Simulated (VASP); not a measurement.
# GaS in VASP: single point with PBEsol

Aim: the single point of GaS with PBEsol.

All numbers are computed with VASP 6.6.1; they aren't measurements. Logs are shortened: lines on timing, memory, paths and dates and some standing lists are left out, and cuts for length are marked.

## (1) The cell of the first run

The cell holds a slab with vacuum, 12 atoms: a = 3.547 Å, b = 3.547 Å, c = 62.400 Å, α = 90.00°, β = 90.00°, γ = 120.00°.

## (2) Single point, PBEsol

INCAR reads:

```
PREC     = Accurate       # precision mode
ENCUT    = 520            # plane-wave cutoff, eV
EDIFF    = 1E-6           # SCF threshold, eV
ISMEAR   = 0              # smearing method
SIGMA    = 0.01           # smearing width, eV
LREAL    = False          # projectors in reciprocal space
LASPH    = True           # aspherical terms in the spheres
NELM     = 60             # most SCF steps
ALGO     = Normal         # electronic algorithm
ISIF     = 2              # what is computed and relaxed
LWAVE    = False          # write WAVECAR
LCHARG   = False          # write CHGCAR
LDIPOL   = True         
IDIPOL   = 3            
DIPOL    = 0.5 0.5 0.500
GGA      = PS             # functional
NBANDS   = 69             # bands
LUSENCCL = False
```

KPOINTS reads:

```
Automatic mesh
0
Gamma
  6 6 1
```

POSCAR reads:

```
GaS
1.0
    3.5466827130      0.0000000000      0.0000000000
   -1.7733413565      3.0715173286      0.0000000000
    0.0000000000      0.0000000000     62.4000000000
S Ga
6 6
Direct
    0.7619484633      0.2380515367      0.3430951414
    0.4286151300      0.5713848700      0.4167688374
    0.0952817967      0.9047182033      0.4632250807
    0.7619484633      0.2380515367      0.5367749193
    0.4286151300      0.5713848700      0.5832311626
    0.0952817967      0.9047182033      0.6569048586
    0.0952817967      0.9047182033      0.3605899108
    0.0952817967      0.9047182033      0.3993450493
    0.4286151300      0.5713848700      0.4806389071
    0.4286151300      0.5713848700      0.5193610929
    0.7619484633      0.2380515367      0.6006549507
    0.7619484633      0.2380515367      0.6394100892
```

Potentials or basis: VASP PAW PBE potentials, release 64 (S, Ga_d).

Run with:

```sh
cat potpaw_PBE.64/S/POTCAR potpaw_PBE.64/Ga_d/POTCAR > POTCAR
mpirun -np 1 vasp_std > vasp.out
```

OUTCAR:

```text
PREC = Accurate
   ENCUT = 520
   EDIFF = 1E-6
   ISMEAR = 0
   LREAL = False
   LASPH = True
   NELM = 60
   ISIF = 2
   GGA = PS

 ion  position               nearest neighbor table
   1  0.762  0.238  0.343-   7 2.32   7 2.32   7 2.32
   2  0.429  0.571  0.417-   8 2.32   8 2.32   8 2.32
   3  0.095  0.905  0.463-   9 2.32   9 2.32   9 2.32
   4  0.762  0.238  0.537-  10 2.32  10 2.32  10 2.32
   5  0.429  0.571  0.583-  11 2.32  11 2.32  11 2.32
   6  0.095  0.905  0.657-  12 2.32  12 2.32  12 2.32
   7  0.095  0.905  0.361-   1 2.32   1 2.32   1 2.32   8 2.42
   8  0.095  0.905  0.399-   2 2.32   2 2.32   2 2.32   7 2.42
   9  0.429  0.571  0.481-   3 2.32   3 2.32   3 2.32  10 2.42
  10  0.429  0.571  0.519-   4 2.32   4 2.32   4 2.32   9 2.42
  11  0.762  0.238  0.601-   5 2.32   5 2.32   5 2.32  12 2.42
  12  0.762  0.238  0.639-   6 2.32   6 2.32   6 2.32  11 2.42

  LATTYP: Found a hexagonal cell.
 ALAT       =     3.5466827130
 C/A-ratio  =    17.5939053616

  Lattice vectors:

 A1 = (   3.5466827130,   0.0000000000,   0.0000000000)
 A2 = (  -1.7733413565,   3.0715173286,   0.0000000000)
 A3 = (   0.0000000000,   0.0000000000,  62.4000000000)

Analysis of symmetry for initial positions (statically):
=====================================================================
 Subroutine PRICEL returns:
 Original cell was already a primitive cell.

 Routine SETGRP: Setting up the symmetry group for a
 hexagonal supercell.

 Subroutine GETGRP returns: Found 12 space group operations
 (whereof  2 operations were pure point group operations)
 out of a pool of 24 trial point group operations.

The static configuration has the point symmetry C_1h.
 The point group associated with its full space group is D_3d.

Analysis of symmetry for dynamics (positions and initial velocities):
=====================================================================
 Subroutine PRICEL returns:
 Original cell was already a primitive cell.

 Routine SETGRP: Setting up the symmetry group for a
 hexagonal supercell.

 Subroutine GETGRP returns: Found 12 space group operations
 (whereof  2 operations were pure point group operations)
 out of a pool of 24 trial point group operations.

The dynamic configuration has the point symmetry C_1h.
 The point group associated with its full space group is D_3d.

 Subroutine INISYM returns: Found 12 space group operations
 (whereof  2 operations are pure point group operations),
 and found     1 'primitive' translations

----------------------------------------------------------------------------------------

                                     Primitive cell

  volume of cell :     679.7667

  direct lattice vectors                    reciprocal lattice vectors
     3.546682713  0.000000000  0.000000000     0.281953612  0.162785994 -0.000000000
    -1.773341357  3.071517329  0.000000000     0.000000000  0.325571987  0.000000000
     0.000000000  0.000000000 62.400000000     0.000000000 -0.000000000  0.016025641

  length of vectors
     3.546682713  3.546682713 62.400000000     0.325571987  0.325571987  0.016025641

  position of ions in fractional coordinates (direct lattice)
     0.761948463  0.238051537  0.343095141
     0.428615130  0.571384870  0.416768837
     0.095281797  0.904718203  0.463225081
     0.761948463  0.238051537  0.536774919
     0.428615130  0.571384870  0.583231163
     0.095281797  0.904718203  0.656904859
     0.095281797  0.904718203  0.360589911
     0.095281797  0.904718203  0.399345049
     0.428615130  0.571384870  0.480638907
     0.428615130  0.571384870  0.519361093
     0.761948463  0.238051537  0.600654951
     0.761948463  0.238051537  0.639410089

  ion indices of the primitive-cell ions
   primitive index   ion index
                 1           1
                 2           2
                 3           3
                 4           4
                 5           5
                 6           6
                 7           7
                 8           8
                 9           9
                10          10
                11          11
                12          12

----------------------------------------------------------------------------------------

 KPOINTS: Automatic mesh

Automatic generation of k-mesh.
 Grid dimensions read from file:
 generate k-points for:    6    6    1

 Generating k-lattice:

  Cartesian coordinates                     Fractional coordinates (reciprocal lattice)
     0.046992269  0.027130999 -0.000000000     0.166666667 -0.000000000  0.000000000
     0.000000000  0.054261998  0.000000000     0.000000000  0.166666667  0.000000000
     0.000000000 -0.000000000  0.016025641     0.000000000  0.000000000  1.000000000

  Length of vectors
     0.054261998  0.054261998  0.016025641

  Shift w.r.t. Gamma in fractional coordinates (k-lattice)
     0.000000000  0.000000000  0.000000000

 Subroutine IBZKPT returns following result:
 ===========================================

 Found      7 irreducible k-points:

 Following reciprocal coordinates:
            Coordinates               Weight
  0.000000  0.000000  0.000000      1.000000
  0.166667  0.000000  0.000000      6.000000
  0.333333  0.000000  0.000000      6.000000
  0.500000  0.000000  0.000000      3.000000
  0.166667  0.166667  0.000000      6.000000
  0.333333  0.166667  0.000000     12.000000
  0.333333  0.333333  0.000000      2.000000
   k-points           NKPTS =      7   k-points in BZ     NKDIM =      7   number of bands    NBANDS=     69
   number of dos      NEDOS =    301   number of ions     NIONS =     12
   total plane-waves  NPLWV = 376320
   dimension x,y,z NGX =    28 NGY =   28 NGZ =  480
   dimension x,y,z NGXF=    56 NGYF=   56 NGZF=  960
   ions per type =               6   6
   NGX,Y,Z   is equivalent  to a cutoff of  13.12, 13.12, 12.79 a.u.
   NGXF,Y,Z  is equivalent  to a cutoff of  26.25, 26.25, 25.58 a.u.
 SYSTEM =  unknown system
   PREC   = accura    normal or accurate (medium, high low for compatibility)
   ISTART =      0    job   : 0-new  1-cont  2-samecut
   ICHARG =      2    charge: 1-file 2-atom 10-const
   ISPIN  =      1    spin polarized calculation?
   LNONCOLLINEAR =      F non collinear calculations
   LSORBIT =      F    spin-orbit coupling
   LASPH  =      T    aspherical Exc in radial PAW
   ENCUT  =  520.0 eV  38.22 Ry    6.18 a.u.   6.59  6.59116.02*2*pi/ulx,y,z
   NELM   =     60;   NELMIN=  2; NELMDL= -5     # of ELM steps
   EDIFF  = 0.1E-05   stopping-criterion for ELM
   LREAL  =      F    real-space projection
   EDIFFG = 0.1E-04   stopping-criterion for IOM
   NSW    =      0    number of steps for IOM
   IBRION =     -1    ionic relax: 0-MD 1-quasi-New 2-CG
   NFREE  =      0    steps in history (QN), initial steepest desc. (CG)
   ISIF   =      2    stress and relaxation
   ISYM   =      2    0-nonsym 1-usesym 2-fastsym
   POTIM  = 0.5000    time-step for ionic-motion
   TEBEG  =    0.0;   TEEND  =   0.0 temperature during run
   PSTRESS=    0.0 pullay stress
   NELECT =     114.0000    total number of electrons
   NUPDOWN=      -1.0000    fix difference up-down
   EMIN   =  10.00;   EMAX   =-10.00  energy-range for DOS
   EFERMI =   0.00;   METHOD = LEGACY
   ISMEAR =     0;   SIGMA  =   0.01  broadening in eV -4-tet -1-fermi 0-gaus
   EFERMI_NEDOS =   21; number of points for ismear=-14 and -15
   IALGO  =     38    algorithm
   IMIX   =      4    mixing-type and parameters
     AMIX     =   0.40;   BMIX     =  1.00
     AMIX_MAG =   1.60;   BMIX_MAG =  1.00
  volume/ion in A,a.u.               =      56.65       382.27
  Fermi-wavevector in a.u.,A,eV,Ry     =   0.902796  1.706038 11.089310  0.815041
  Thomas-Fermi vector in A             =   2.026044
   LORBIT       =      0    0 simple, 1 ext, 2 COOP (PROOUT), +10 PAW based schemes
   GGA     = PS    functional components
   LHFCALC =     F    Hartree Fock is set to
   AEXX    =    0.0000 exact exchange contribution
   IVDW    =     0    specifies the selected vdW correction
   LEPSILON=     F    determine dielectric tensor
   LRPA    =     F    only Hartree local field effects (RPA)
 non-spin polarized calculation
 Gauss-broadening in eV      SIGMA  =   0.01
  energy-cutoff  :      520.00
  volume of cell :      679.77
 maximum number of plane-waves:     18497
 NGX is ok and might be reduce to    28
   NGX = 13   NGY = 13   NGZ =233

 number of electron     114.0000013 magnetization

 dipolmoment           0.000000      0.000000     -0.000000 electrons x Angstroem

 Free energy of the ion-electron system (eV)
  ---------------------------------------------------
  ext. energy  EPLUGINS =         0.00000000
  ---------------------------------------------------
  free energy    TOTEN  =       -54.08680872 eV

  energy without entropy =      -54.08680872  energy(sigma->0) =      -54.08680872

 E-fermi :  -1.9742     XC(G=0):  -3.7945

 val. band max:       -2.0825919443   @ k =   0.0000   0.0000   0.0000
 cond. band min:      -0.3252743967   @ k =   0.5000   0.0000   0.0000
 fundamental gap:      1.7573175476
 Fermi energy:        -1.9742277196

 k-point     1 :       0.0000    0.0000    0.0000
  band No.  band energies     occupation
      1     -16.9494      2.00000
      2     -16.9302      2.00000
      3     -16.9293      2.00000
      4     -16.7776      2.00000
      5     -16.7776      2.00000
      6     -16.7660      2.00000
[... 61 lines left out ...]
     68       2.8305      0.00000
     69       2.8306      0.00000
[... 430 lines left out ...]
     68       4.5042      0.00000
     69       4.7816      0.00000

------------------------ aborting loop because EDIFF is reached ----------------------------------------

 vacuum level on the upper side and lower side of the slab       (xc-potential included)        -0.006        -0.006

  FORCE on cell =-STRESS in cart. coord.  units (eV):
  Direction    XX          YY          ZZ          XY          YZ          ZX
  --------------------------------------------------------------------------------------
  -------------------------------------------------------------------------------------
  Total        2.5892779      2.5892779      2.2513869      0.0000000      0.0000000     -0.0000000
  in kB        6.1028030      6.1028030      5.3064102      0.0000000      0.0000000     -0.0000000
  external PRESSURE =       5.8373387 kB  Pullay stress =       0.0000000 kB

 VOLUME and BASIS-vectors are now :
 -----------------------------------------------------------------------------
  energy-cutoff  :      520.00
  volume of cell :      679.77
      direct lattice vectors                 reciprocal lattice vectors
     3.546682713  0.000000000  0.000000000     0.281953612  0.162785994 -0.000000000
    -1.773341357  3.071517329  0.000000000     0.000000000  0.325571987  0.000000000
     0.000000000  0.000000000 62.400000000     0.000000000 -0.000000000  0.016025641

 POSITION                                       TOTAL-FORCE (eV/Angst)
 -----------------------------------------------------------------------------------
      2.28024      0.73118     21.40914         0.000000      0.000000     -0.055779
      0.50690      1.75502     26.00638        -0.000000      0.000000     -0.012925
     -1.26644      2.77886     28.90525         0.000000      0.000000      0.006683
      2.28024      0.73118     33.49475         0.000000      0.000000     -0.006683
      0.50690      1.75502     36.39362         0.000000     -0.000000      0.012925
     -1.26644      2.77886     40.99086         0.000000      0.000000      0.055779
     -1.26644      2.77886     22.50081         0.000000      0.000000     -0.042913
     -1.26644      2.77886     24.91913        -0.000000      0.000000     -0.029849
      0.50690      1.75502     29.99187        -0.000000      0.000000      0.014539
      0.50690      1.75502     32.40813         0.000000      0.000000     -0.014539
      2.28024      0.73118     37.48087        -0.000000     -0.000000      0.029849
      2.28024      0.73118     39.89919         0.000000     -0.000000      0.042913
 -----------------------------------------------------------------------------------
    total drift:                                0.000001     -0.000001      0.000000

  FREE ENERGIE OF THE ION-ELECTRON SYSTEM (eV)
  ---------------------------------------------------
  free  energy   TOTEN  =       -54.0868087203 eV

  energy  without entropy=      -54.0868087203  energy(sigma->0) =      -54.08680872

 vacuum level on the upper side and lower side of the slab         3.564         3.564
```

Wall time 1.9 min (1 × NVIDIA H100 80GB with 1 thread of AMD EPYC 7R13 (Zen 3), shared host); peak memory 1.7 GiB.

Results:

```yaml
Free_energy: -54.0868 eV
Largest_force: 0.056 eV/Å
Band_gap_on_the_k_mesh: 1.76 eV (least direct gap 1.98 eV)
```

Forces in eV/Å, atoms in the order of the input:
```
S    0.000  0.000 -0.056
S    0.000  0.000 -0.013
S    0.000  0.000  0.007
S    0.000  0.000 -0.007
S    0.000  0.000  0.013
S    0.000  0.000  0.056
Ga   0.000  0.000 -0.043
Ga   0.000  0.000 -0.030
Ga   0.000  0.000  0.015
Ga   0.000  0.000 -0.015
Ga   0.000  0.000  0.030
Ga   0.000  0.000  0.043
```

Caveat: the PAW data sets were made with another functional, which shifts forces and pressure a little.
